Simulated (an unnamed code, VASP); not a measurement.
## CdS (Hawleyite): VASP beside the unnamed code

Aim: how closely do two programs agree when they are given the same cell, functional and k mesh? The cell is taken from a series of runs on this material, whose earlier steps may have relaxed, scaled, displaced or heated it; both programs get it as it stands.

Program: the unnamed code. Level of theory: plane waves, with VASP 6.6.1 beside it; PBE. Results are calculated unless marked as measured.

## Step 1: Set-up

The structure is cubic, space group F-43m (No. 216). The conventional cell has a = 5.947 Å, b = 5.947 Å, c = 5.947 Å, α = 90.00°, β = 90.00°, γ = 90.00°. Nearest to Cd lie 4 S at 2.58 Å. Nearest to S lie 4 Cd at 2.58 Å. Farther neighbours and most contacts between anions are not listed.

As a file:

```cif
data_structure
_symmetry_space_group_name_H-M 'F-43m'
_symmetry_Int_Tables_number 216
_cell_length_a 5.9474
_cell_length_b 5.9474
_cell_length_c 5.9474
_cell_angle_alpha 90.000
_cell_angle_beta 90.000
_cell_angle_gamma 90.000
_cell_volume 210.37
loop_
_atom_site_label
_atom_site_type_symbol
_atom_site_symmetry_multiplicity
_atom_site_Wyckoff_symbol
_atom_site_fract_x
_atom_site_fract_y
_atom_site_fract_z
_atom_site_occupancy
Cd1 Cd 4 a 0.00000 0.00000 0.00000 1
S1 S 4 c 0.25000 0.25000 0.25000 1
```

## Step 2: unnamed code: single point, PBE

The unnamed code runs on its default PAW (the set named soft_2) files.

A single point takes one fixed geometry, so differences don't come from the geometry; what else differs is listed under the comparison.

input.yaml reads:

```yaml
crystal:
  lattice:
    - [0.0, 2.9737007966, 2.9737007966]
    - [2.9737007966, 0.0, 2.9737007966]
    - [2.9737007966, 2.9737007966, 0.0]
  atoms:
    - { symbol: Cd, position: [0.0, 0.0, 0.0] }
    - { symbol: S, position: [0.75, 0.75, 0.75] }
kpoints:
  mp_grid: { grid: [7, 7, 7] }
scf:
  occupations: { method: fixed }
hamiltonian:
  xc: pbe
  pseudopotentials: { kind: paw }
output:
  optics:
    e_range: [0, 14]
    de: 0.05
    sigma: 0.1
    nscf_kmesh: { grid: [8, 8, 8] }
    bands: { spectra_wanted_up_to: 14 }
```

Command:

```sh
$ dft run input.yaml --threads 4 --pin off --max-ram 8192MiB --backend cpu --events-out ev --progress --plain --runs-dir out
```

Numbers of over 12 decimals in the logs are rounded to 6 here.

Log:

```text
Engine: dft, x86_64-unknown-linux-gnu
Pseudopotentials: kind: paw
Pseudopotential: Cd, paw, valence charge 20, recommended cutoff 420 eV (normal), Cd.paw
Pseudopotential: S, paw, valence charge 6, recommended cutoff 420 eV (normal), S.paw
Functional definition: PBE
  parameter kappa = 0.804
  parameter beta = 0.066725
  exchange = pbe_x(kappa = kappa, mu = beta*pi^2/3)
  correlation = pbe_c(beta = beta)
Crystal: 2 atoms, lattice volume = 52.592 Å³
Basis set: ecut = 420 eV, 965 PW (Γ)
Bands: 17, of which v1, the nominal top of the filled ones, is band 13 counted from 1 (12 counted from 0)
Symmetry: 24 space group operations
Space group: F-43m (ITA 216), of the structure as read, at distance tolerance 3.7e-5 Å
k-points: 20 of 343 (time reversal used)
Non-local potential: Cd, projectors of the file, l = 0: 3, l = 1: 2, l = 2: 2, l = 3: 1
Non-local potential: S, projectors of the file, l = 0: 2, l = 1: 2, l = 2: 2
PAW form: soft (Blöchl's): semilocal exchange-correlation on the pseudo side does not see the compensation charge
PAW one-centre angular grid: Cd, 590 points (default); XC on 64 Gauss nodes
PAW one-centre angular grid: S, 110 points (default); XC on 64 Gauss nodes
Initial density: superposition of atomic densities (neutral atoms: chi_scale 0, normalization atom), corrected by the library's trained network
Initial wavefunctions: pseudopotential atomic-orbital guess
Functional: x = pbe(κ = 0.804, μ = 0.219515), c = pbe(β = 0.066725)
SCF iter   1: F=—  HF=-9157.826388 eV  |F-HF|=—  |Δ(HF+E_count)|=         —  Δρ=5.94e-4  dr2=3.15e-4  ethr=1.77e-3  ⟨swp⟩=4.9  Hψ=1458  notcnv=0  defer=37
preconditioner: auto → none  [insulator: Δε(μ)=1.010 eV  Ē_g=12.129 eV  n_scr=14 (ndim 8)  ℏωp=21.7 eV  f_vac=0.145  ε∞_Penn≈4.2]
SCF iter   2: F=—  HF=-9157.827000 eV  |F-HF|=—  |Δ(HF+E_count)|=   6.12e-4  Δρ=3.28e-4  dr2=3.49e-5  ethr=1.21e-6  ⟨swp⟩=3.1  Hψ=927  notcnv=0  defer=37
SCF iter   3: F=—  HF=-9157.827021 eV  |F-HF|=—  |Δ(HF+E_count)|=   2.12e-5  Δρ=1.14e-4  dr2=3.31e-6  ethr=1.34e-7  ⟨swp⟩=2.0  Hψ=509  notcnv=0  defer=37
SCF iter   4: F=—  HF=-9157.827039 eV  |F-HF|=—  |Δ(HF+E_count)|=   1.82e-5  Δρ=3.72e-5  dr2=3.35e-7  ethr=1.27e-8  ⟨swp⟩=2.0  Hψ=520  notcnv=0  defer=1
SCF iter   5: F=—  HF=-9157.827034 eV  |F-HF|=—  |Δ(HF+E_count)|=   4.82e-6  Δρ=4.95e-6  dr2=1.42e-8  ethr=1.29e-9  ⟨swp⟩=2.0  Hψ=520  notcnv=0
SCF iter   6: F=—  HF=-9157.827034 eV  |F-HF|=—  |Δ(HF+E_count)|=   5.96e-8  Δρ=1.95e-6  dr2=1.61e-9  ethr=5.47e-11  ⟨swp⟩=2.0  Hψ=520  notcnv=0
SCF iter   7: F=—  HF=-9157.827034 eV  |F-HF|=—  |Δ(HF+E_count)|=   1.84e-9  Δρ=1.87e-7  dr2=1.62e-11  ethr=6.19e-12  ⟨swp⟩=2.0  Hψ=509  notcnv=0
SCF iter   8: F=-9157.827034 eV  HF=-9157.827034 eV  |F-HF|=1.82e-12  |Δ(HF+E_count)|=  7.82e-11  Δρ=2.84e-8  dr2=3.19e-13  ethr=1.00e-12  ⟨swp⟩=4.5  Hψ=1051  notcnv=0
SCF 1 converged in 8 iterations: F = -9157.827034 eV  dr2 = 3.19e-13
  greatest PAW one-centre occupation: 1.000 electrons in one spin orbital (limit 2), on the Cd atom at site 0 (counted from 0), in its partial waves of l = 0
NSCF: frozen V_eff on 29 k-points
output.optics: what the bands over the 30 summed would add to eps1, eps2 and the energy-loss function is held between a lower and an upper bound (8 Lanczos steps). eps1, eps2 and their loss function (loss_summed_bands) are given on every row as the summed bands alone make them. Along an axis, on a row where the two bounds hold the loss function to about 1 % of the greater of itself and 0.5 % of |1/eps|, its cell (loss_completed) is given, with the completed eps1 and eps2 that it is formed of (a cell that is left empty reads nan in the table and null in the record). The two bounds hold it so along every axis on all 281 rows up to 14.000 eV. [rest of the remark cut]
SCF converged after 8 iterations
Free energy (F): -9157.827034 eV
Harris-Foulkes:  -9157.827034 eV  (|F-HF|=1.82e-12)
Internal energy: -9157.827034 eV  (E = F + TS)
E sigma→0 (E₀):  -9157.827034 eV
Fermi energy:    6.115069 eV
--- Per-component energies (eV) ---
  E_band       = -523.678620
  E_kinetic    = 610.596954
  E_local      = -4098.341301  (includes V_loc(G=0)·N_el)
  E_nonlocal   = 62.209853
  E_hartree    = 1877.865846
  E_xc         = -273.271054
  E_vxc        = -308.256787  (∫ρ·V_xc dr)
  E_paw        = -4683.937874  (= ΣΔE_a)
  E_vpaw       = -545.619070  (= ΣTr[D̂ρ^β])
  E_aug_tail   = 0.000015  (compensation charges beyond the density's cutoff)
  E_ewald      = -2652.949472
  E_smearing   = -0.000000  (= −TS)
  E_closure    = -0.000000  (closes the sum)
  Σ components = -9157.827034   (vs F -9157.827034, Δ=0.00e0)
--- Band table (eV; the first three rows and the last of 20) ---
  k-point 0: bands = [... 9 lower, -1.0119, 6.1151, 6.1151, 6.1151, 7.1329, 12.6458, 12.6458, 12.6458]
  k-point 1: bands = [... 9 lower, -1.0127, 4.9347, 5.9765, 5.9765, 8.1079, 12.3245, 12.8754, 12.8754]
  k-point 2: bands = [... 9 lower, -1.0043, 3.3892, 5.6884, 5.6884, 8.8865, 12.4522, 13.1529, 13.1529]
  k-point 19: bands = [... 9 lower, -0.4928, 2.4808, 3.8856, 4.5216, 10.9414, 11.6007, 13.3854, 14.5302]
```

Run time: 30 s. Hardware: 4 threads of AMD EPYC (Zen 3), shared host; peak memory 0.64 GiB.

The column dr2 measures how far the density is from self-consistency, as an energy; F and HF (Harris–Foulkes) agree once it is small.

## Step 3: VASP: single point, PBE

The same cell, functional and mesh now go to VASP, with its own data sets.

Lines of VASP's logs that name or quote its potential files are left out.

INCAR reads:

```
SYSTEM = CdS
ALGO     = Normal         ! electronic algorithm
EDIFF    = 1E-6           ! SCF threshold, eV
ENCUT    = 520            ! plane-wave cutoff, eV
GGA      = PE             ! functional
ISIF     = 2              ! what is computed and relaxed
ISMEAR   = 0              ! smearing method
LASPH    = .TRUE.         ! aspherical terms in the spheres
LCHARG   = .FALSE.        ! write CHGCAR
LREAL    = .FALSE.        ! projectors in reciprocal space
LWAVE    = .FALSE.        ! write WAVECAR
NBANDS   = 16             ! bands
NELM     = 60             ! most SCF steps
PREC     = Accurate       ! precision mode
SIGMA    = 0.01           ! smearing width, eV
```

POSCAR reads:

```
CdS
1.0
    0.0000000000      2.9737007966      2.9737007966
    2.9737007966      0.0000000000      2.9737007966
    2.9737007966      2.9737007966      0.0000000000
Cd S
1 1
Direct
    0.0000000000      0.0000000000      0.0000000000
    0.7500000000      0.7500000000      0.7500000000
```

KPOINTS reads:

```
k-points
0
G
  7 7 7
  0 0 0
```

PAW data sets: Cd and S (PBE family, release 64).

Command:

```sh
$ mpirun -np 1 vasp_std > vasp.out
```

Log:

```text
[banner, memory and clock lines left out]
POSCAR found type information on POSCAR CdS
 POSCAR found :  2 types and       2 ions
 LDA part: xc-table for (Slater+PW92), standard interpolation
 POSCAR, INCAR and KPOINTS ok, starting setup
 FFT: planning ... GRIDC
 FFT: planning ... GRID_SOFT
 FFT: planning ... GRID
 WAVECAR not read
 entering main loop
N       E                     dE             d eps       ncg     rms          rms(c)
DAV:   1     0.103482680706E+03    0.10348E+03   -0.89467E+03   656   0.101E+03
DAV:   2    -0.245613585196E+01   -0.10594E+03   -0.10008E+03   752   0.248E+02
DAV:   3    -0.667488776427E+01   -0.42188E+01   -0.42081E+01   824   0.506E+01
DAV:   4    -0.670236095831E+01   -0.27473E-01   -0.27470E-01   776   0.404E+00
DAV:   5    -0.670273212032E+01   -0.37116E-03   -0.37116E-03   808   0.446E-01    0.716E+00
DAV:   6    -0.616390253762E+01    0.53883E+00   -0.87183E-01   968   0.111E+01    0.589E+00
DAV:   7    -0.614638267428E+01    0.17520E-01   -0.18054E-01   808   0.291E+00    0.296E+00
DAV:   8    -0.614656316447E+01   -0.18049E-03   -0.15664E-02   736   0.153E+00    0.265E-01
DAV:   9    -0.614653950922E+01    0.23655E-04   -0.17081E-03   776   0.574E-01    0.647E-02
DAV:  10    -0.614669654896E+01   -0.15704E-03   -0.23536E-04   784   0.138E-01    0.732E-02
DAV:  11    -0.614678517957E+01   -0.88631E-04   -0.14727E-04   816   0.869E-02    0.288E-02
DAV:  12    -0.614677867314E+01    0.65064E-05   -0.19111E-05   784   0.519E-02    0.840E-03
DAV:  13    -0.614677960064E+01   -0.92750E-06   -0.24605E-06   752   0.943E-03
   1 F= -.61467796E+01 E0= -.61467796E+01  d E =-.246122E-40
```

From OUTCAR (step 3):

```text
 ion  position               nearest neighbor table
   1  0.000  0.000  0.000-   2 2.58   2 2.58   2 2.58   2 2.58
   2  0.750  0.750  0.750-   1 2.58   1 2.58   1 2.58   1 2.58

----------------------------------------------------------------------------------------

  volume of cell :      52.5923

  direct lattice vectors                    reciprocal lattice vectors
     0.000000000  2.973700797  2.973700797    -0.168140655  0.168140655  0.168140655
     2.973700797  0.000000000  2.973700797     0.168140655 -0.168140655  0.168140655
     2.973700797  2.973700797  0.000000000     0.168140655  0.168140655 -0.168140655

 Following reciprocal coordinates:
            Coordinates               Weight
  0.000000  0.000000  0.000000      1.000000
  0.142857  0.000000  0.000000      8.000000
  0.285714  0.000000  0.000000      8.000000
  0.428571  0.000000  0.000000      8.000000
  0.142857  0.142857  0.000000      6.000000
  0.285714  0.142857  0.000000     24.000000
  0.428571  0.142857  0.000000     24.000000
 -0.428571  0.142857  0.000000     24.000000
 -0.285714  0.142857  0.000000     24.000000
 -0.142857  0.142857  0.000000     12.000000
  0.285714  0.285714  0.000000      6.000000
  0.428571  0.285714  0.000000     24.000000
 -0.428571  0.285714  0.000000     24.000000
 -0.285714  0.285714  0.000000     12.000000
  0.428571  0.428571  0.000000      6.000000
 -0.428571  0.428571  0.000000     12.000000
  0.428571  0.285714  0.142857     24.000000
 -0.428571  0.285714  0.142857     48.000000
 -0.428571  0.428571  0.142857     24.000000
 -0.285714  0.428571  0.142857     24.000000
   k-points           NKPTS =     20   k-points in BZ     NKDIM =     20   number of bands    NBANDS=     16
   number of dos      NEDOS =    301   number of ions     NIONS =      2
   total plane-waves  NPLWV =  32768
   dimension x,y,z NGX =    32 NGY =   32 NGZ =   32
   dimension x,y,z NGXF=    64 NGYF=   64 NGZF=   64
   ions per type =               1   1
   NGX,Y,Z   is equivalent  to a cutoff of  12.65, 12.65, 12.65 a.u.
[...]
7      -3.0843      2.00000
      8      -0.4863      2.00000
      9       0.0246      2.00000
     10       4.4471      0.00000
     11       7.0737      0.00000
     12       8.2268      0.00000
     13       8.3128      0.00000
     14      12.0985      0.00000
     15      12.5738      0.00000
     16      13.1771      0.00000

 k-point     9 :      -0.2857    0.1429    0.0000
  band No.  band energies     occupation
      1     -10.8796      2.00000
      2      -6.5980      2.00000
      3      -6.5921      2.00000
      4      -6.3174      2.00000
      5      -6.3053      2.00000
      6      -6.1822      2.00000
      7      -2.3277      2.00000
      8      -0.4172      2.00000
      9       0.3147      2.00000
     10       4.3509      0.00000
     11       7.1939      0.00000
     12       7.5884      0.00000
     13       8.1217      0.00000
     14      11.0583      0.00000
     15      12.6811      0.00000
     16      13.2610      0.00000

 k-point    10 :      -0.1429    0.1429    0.0000
  band No.  band energies     occupation
      1     -11.0260      2.00000
      2      -6.6502      2.00000
      3      -6.6295      2.00000
      4      -6.5252      2.00000
      5      -6.3129      2.00000
      6      -6.2798      2.00000
      7      -1.1614      2.00000
      8       0.0640      2.00000
      9       0.6214      2.00000
     10       3.6725      0.00000
     11       6.8100      0.00000
     12       7.8305      0.00000
     13       7.8380      0.00000
     14      10.7321      0.00000
     15      11.7714      0.00000
     16      13.7145      0.00000

 k-point    11 :       0.2857    0.2857    0.0000
  band No.  band energies     occupation
      1     -10.8938      2.00000
      2      -6.5342      2.00000
      3      -6.5342      2.00000
      4      -6.5084      2.00000
      5      -6.2748      2.00000
      6      -6.2545      2.00000
      7      -1.7189      2.00000
      8      -0.2595      2.00000
      9      -0.2595      2.00000
     10       4.5322      0.00000
     11       5.4422      0.00000
     12       9.0992      0.00000
     13       9.2539      0.00000
     14       9.2539      0.00000
     15      12.7300      0.00000
     16      15.5476      0.00000

------------------------ aborting loop because EDIFF is reached ----------------------------------------

  FORCE on cell =-STRESS in cart. coord.  units (eV):
  Direction    XX          YY          ZZ          XY          YZ          ZX
  --------------------------------------------------------------------------------------
  augment    14.92283    14.92283    14.92283    -0.00001    -0.00001    -0.00001
  -------------------------------------------------------------------------------------
  Total       -0.0907474     -0.0907474     -0.0907474      0.0000000      0.0000000      0.0000000
  in kB       -2.7645398     -2.7645398     -2.7645398      0.0000000      0.0000000      0.0000000
  external PRESSURE =      -2.7645398 kB  Pullay stress =       0.0000000 kB

 VOLUME and BASIS-vectors are now :
 -----------------------------------------------------------------------------
  energy-cutoff  :      520.00
  volume of cell :       52.59
      direct lattice vectors                 reciprocal lattice vectors
     0.000000000  2.973700797  2.973700797    -0.168140655  0.168140655  0.168140655
     2.973700797  0.000000000  2.973700797     0.168140655 -0.168140655  0.168140655
     2.973700797  2.973700797  0.000000000     0.168140655  0.168140655 -0.168140655

 POSITION                                       TOTAL-FORCE (eV/Angst)
 -----------------------------------------------------------------------------------
      0.00000      0.00000      0.00000         0.000000      0.000000     -0.000000
      4.46055      4.46055      4.46055        -0.000000     -0.000000      0.000000
 -----------------------------------------------------------------------------------
    total drift:                                0.000000      0.000000      0.000000

  FREE ENERGIE OF THE ION-ELECTRON SYSTEM (eV)
  ---------------------------------------------------
  free  energy   TOTEN  =        -6.1467796006 eV

  energy  without entropy=       -6.1467796006  energy(sigma->0) =       -6.14677960

[... 9 further parts left out ...]
```

The run ends at a pressure of -0.28 GPa.

## Step 4: Side by side

Known differences besides the potentials themselves: fixed occupations in the unnamed code, narrow Gaussian smearing in VASP; the data sets hold 26 valence electrons in the unnamed code (on its default PAW (the set named soft_2) files) and 18 in VASP; the cutoff is 420 eV in the unnamed code and 520 eV in VASP. Total energies have different zeros and are not compared.

Compared:

```tsv
quantity	unnamed code	VASP	difference
gap on the k mesh (eV)	1.018	1.019	-0.001
```

A gap on the mesh is an upper bound, since the band edges may lie between its points.

## Step 5: What came out

```
difference in gap on the k mesh (single point, PBE) : -0.0013 eV
```

What this shows: The difference in gap on the k mesh is -0.0013 eV (single point, PBE), within the 0.08 eV picked in this series as the mark of a large difference. The data sets hold unlike numbers of valence electrons (26 in the unnamed code and 18 in VASP), so part of the differences may come from the potentials. Such differences can come from data sets, numerical settings and the points named under the comparisons, not from the functional's error against experiment.

[Lines on the potential files, build, host, timing and source positions are cut from VASP's logs without a mark.]

[Logs are printed without paths, hosts, clocks, repeated set-up lines and the standing remarks that a program may print on its own settings, such as how far it seeks lower states.]

[Hosts, paths, dates, database ids (printed as entryN), source tags and the programs' standing remarks are cut or masked in the printed files.]

[VASP runs that did not converge can be left out without a line of their own.]
